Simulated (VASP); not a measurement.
# HfTaCN: response to an epitaxial strain

HfTaCN, R3m (no. 160), 12 atoms in the cell. LDA, relaxations at fixed in-plane lattice; PAW potentials Ta_pv, Hf_pv, N, C (LDA set).

## Input

INCAR.step1:
```
SYSTEM = HfTaCN
ALGO = Normal
EDIFF = 1E-7
EDIFFG = -0.01
ENCUT = 550
GGA = CA
IBRION = 2
ISIF = 3
ISMEAR = 1
KPAR = 8
LASPH = .True.
LCHARG = .False.
LREAL = .False.
LWAVE = .False.
NELM = 100
NSW = 40
POTIM = 0.5
PREC = Accurate
SIGMA = 0.1
```

INCAR.step2, as INCAR.step1 but for:
```
+ LATTICE_CONSTRAINTS = .FALSE. .FALSE. .TRUE.
```

KPOINTS:
```
k-points
0
Gamma
  10 10 2
```

POSCAR.step1:
```
HfTaCN
1.0
    3.1939144700      0.0000000000      0.0000000000
   -1.5969572300      2.7660110700      0.0000000000
    0.0000000000      0.0000000000     15.7159930100
Ta Hf N C
3 3 3 3
Direct
    0.6666666700      0.3333333300      0.0796723300
    0.3333333300      0.6666666700      0.4130056700
    0.0000000000      0.0000000000      0.7463390000
    0.0000000000      0.0000000000      0.2529230000
    0.6666666700      0.3333333300      0.5862563300
    0.3333333300      0.6666666700      0.9195896700
    0.3333333300      0.6666666700      0.1649306700
    0.0000000000      0.0000000000      0.4982640000
    0.6666666700      0.3333333300      0.8315973300
    0.0000000000      0.0000000000      0.0024740000
    0.6666666700      0.3333333300      0.3358073300
    0.3333333300      0.6666666700      0.6691406700
```

POSCAR.step2:
```
HfTaCN
1.0
    3.1412678294     -0.0000000001      0.0000000000
   -1.5706339098      2.7204177418      0.0000000000
    0.0000000000      0.0000000000     15.4916129252
Ta Hf N C
3 3 3 3
Direct
    0.6666666700      0.3333333300      0.0804807115
    0.3333333300      0.6666666700      0.4138140515
    0.0000000000      0.0000000000      0.7471473815
    1.0000000000      0.0000000000      0.2521816368
    0.6666666700      0.3333333300      0.5855149668
    0.3333333300      0.6666666700      0.9188483068
    0.3333333300      0.6666666700      0.1651742266
    0.0000000000      0.0000000000      0.4985075566
    0.6666666700      0.3333333300      0.8318408866
    0.0000000000      0.0000000000      0.0021634252
    0.6666666700      0.3333333300      0.3354967552
    0.3333333300      0.6666666700      0.6688300952
```

POSCAR.step3:
```
HfTaCN
1.0
    3.0784424728     -0.0000000001      0.0000000000
   -1.5392212316      2.6660093869      0.0000000000
    0.0000000000      0.0000000000     15.4916129252
Ta Hf N C
3 3 3 3
Direct
    0.6666666700      0.3333333300      0.0804807115
    0.3333333300      0.6666666700      0.4138140515
    0.0000000000      0.0000000000      0.7471473815
    1.0000000000      0.0000000000      0.2521816368
    0.6666666700      0.3333333300      0.5855149668
    0.3333333300      0.6666666700      0.9188483068
    0.3333333300      0.6666666700      0.1651742266
    0.0000000000      0.0000000000      0.4985075566
    0.6666666700      0.3333333300      0.8318408866
    0.0000000000      0.0000000000      0.0021634252
    0.6666666700      0.3333333300      0.3354967552
    0.3333333300      0.6666666700      0.6688300952
```

POSCAR.step4:
```
HfTaCN
1.0
    3.1098551511     -0.0000000001      0.0000000000
   -1.5549275707      2.6932135643      0.0000000000
    0.0000000000      0.0000000000     15.4916129252
Ta Hf N C
3 3 3 3
Direct
    0.6666666700      0.3333333300      0.0804807115
    0.3333333300      0.6666666700      0.4138140515
    0.0000000000      0.0000000000      0.7471473815
    1.0000000000      0.0000000000      0.2521816368
    0.6666666700      0.3333333300      0.5855149668
    0.3333333300      0.6666666700      0.9188483068
    0.3333333300      0.6666666700      0.1651742266
    0.0000000000      0.0000000000      0.4985075566
    0.6666666700      0.3333333300      0.8318408866
    0.0000000000      0.0000000000      0.0021634252
    0.6666666700      0.3333333300      0.3354967552
    0.3333333300      0.6666666700      0.6688300952
```

POSCAR.step5:
```
HfTaCN
1.0
    3.1726805077     -0.0000000001      0.0000000000
   -1.5863402489      2.7476219192      0.0000000000
    0.0000000000      0.0000000000     15.4916129252
Ta Hf N C
3 3 3 3
Direct
    0.6666666700      0.3333333300      0.0804807115
    0.3333333300      0.6666666700      0.4138140515
    0.0000000000      0.0000000000      0.7471473815
    1.0000000000      0.0000000000      0.2521816368
    0.6666666700      0.3333333300      0.5855149668
    0.3333333300      0.6666666700      0.9188483068
    0.3333333300      0.6666666700      0.1651742266
    0.0000000000      0.0000000000      0.4985075566
    0.6666666700      0.3333333300      0.8318408866
    0.0000000000      0.0000000000      0.0021634252
    0.6666666700      0.3333333300      0.3354967552
    0.3333333300      0.6666666700      0.6688300952
```

POSCAR.step6:
```
HfTaCN
1.0
    3.2040931859     -0.0000000001      0.0000000000
   -1.6020465880      2.7748260966      0.0000000000
    0.0000000000      0.0000000000     15.4916129252
Ta Hf N C
3 3 3 3
Direct
    0.6666666700      0.3333333300      0.0804807115
    0.3333333300      0.6666666700      0.4138140515
    0.0000000000      0.0000000000      0.7471473815
    1.0000000000      0.0000000000      0.2521816368
    0.6666666700      0.3333333300      0.5855149668
    0.3333333300      0.6666666700      0.9188483068
    0.3333333300      0.6666666700      0.1651742266
    0.0000000000      0.0000000000      0.4985075566
    0.6666666700      0.3333333300      0.8318408866
    0.0000000000      0.0000000000      0.0021634252
    0.6666666700      0.3333333300      0.3354967552
    0.3333333300      0.6666666700      0.6688300952
```

Commands (each step's output is kept before the next begins):
```
cat potpaw_LDA.64/Ta_pv/POTCAR potpaw_LDA.64/Hf_pv/POTCAR potpaw_LDA.64/N/POTCAR potpaw_LDA.64/C/POTCAR > POTCAR
cp INCAR.step1 INCAR
cp POSCAR.step1 POSCAR
mpirun -np 8 vasp_std > vasp.out
# POSCAR: the relaxed cell with a and b scaled by 1
cp INCAR.step2 INCAR
cp POSCAR.step2 POSCAR
mpirun -np 8 vasp_std > vasp.out
# POSCAR: the relaxed cell with a and b scaled by 0.98
cp POSCAR.step3 POSCAR
mpirun -np 8 vasp_std > vasp.out
# POSCAR: the relaxed cell with a and b scaled by 0.99
cp POSCAR.step4 POSCAR
mpirun -np 8 vasp_std > vasp.out
# POSCAR: the relaxed cell with a and b scaled by 1.01
cp POSCAR.step5 POSCAR
mpirun -np 8 vasp_std > vasp.out
# POSCAR: the relaxed cell with a and b scaled by 1.02
cp POSCAR.step6 POSCAR
mpirun -np 8 vasp_std > vasp.out
```

## Result

- d ln c / d ln a, c relaxed at each in-plane lattice: -0.82
- Biaxial modulus (GPa): 578

Cells held at set in-plane strains, c relaxed:

| In-plane strain (%) | c (Å) | In-plane stress (GPa, compression positive) | Energy (meV/atom) |
|---|---|---|---|
| -2.0 | 15.7310 | 12.91 | 17.3 |
| -1.0 | 15.6118 | 6.21 | 4.2 |
| 0.0 | 15.4916 | 0.01 | 0.0 |
| 1.0 | 15.3573 | -5.30 | 3.6 |
| 2.0 | 15.2232 | -10.25 | 14.0 |

Limits: a metal's c can move with the k mesh, which wasn't varied here.

VASP 6.6.1 took 680 s on 8 cores (AMD EPYC 9R14 (Zen 4)), a shared host.
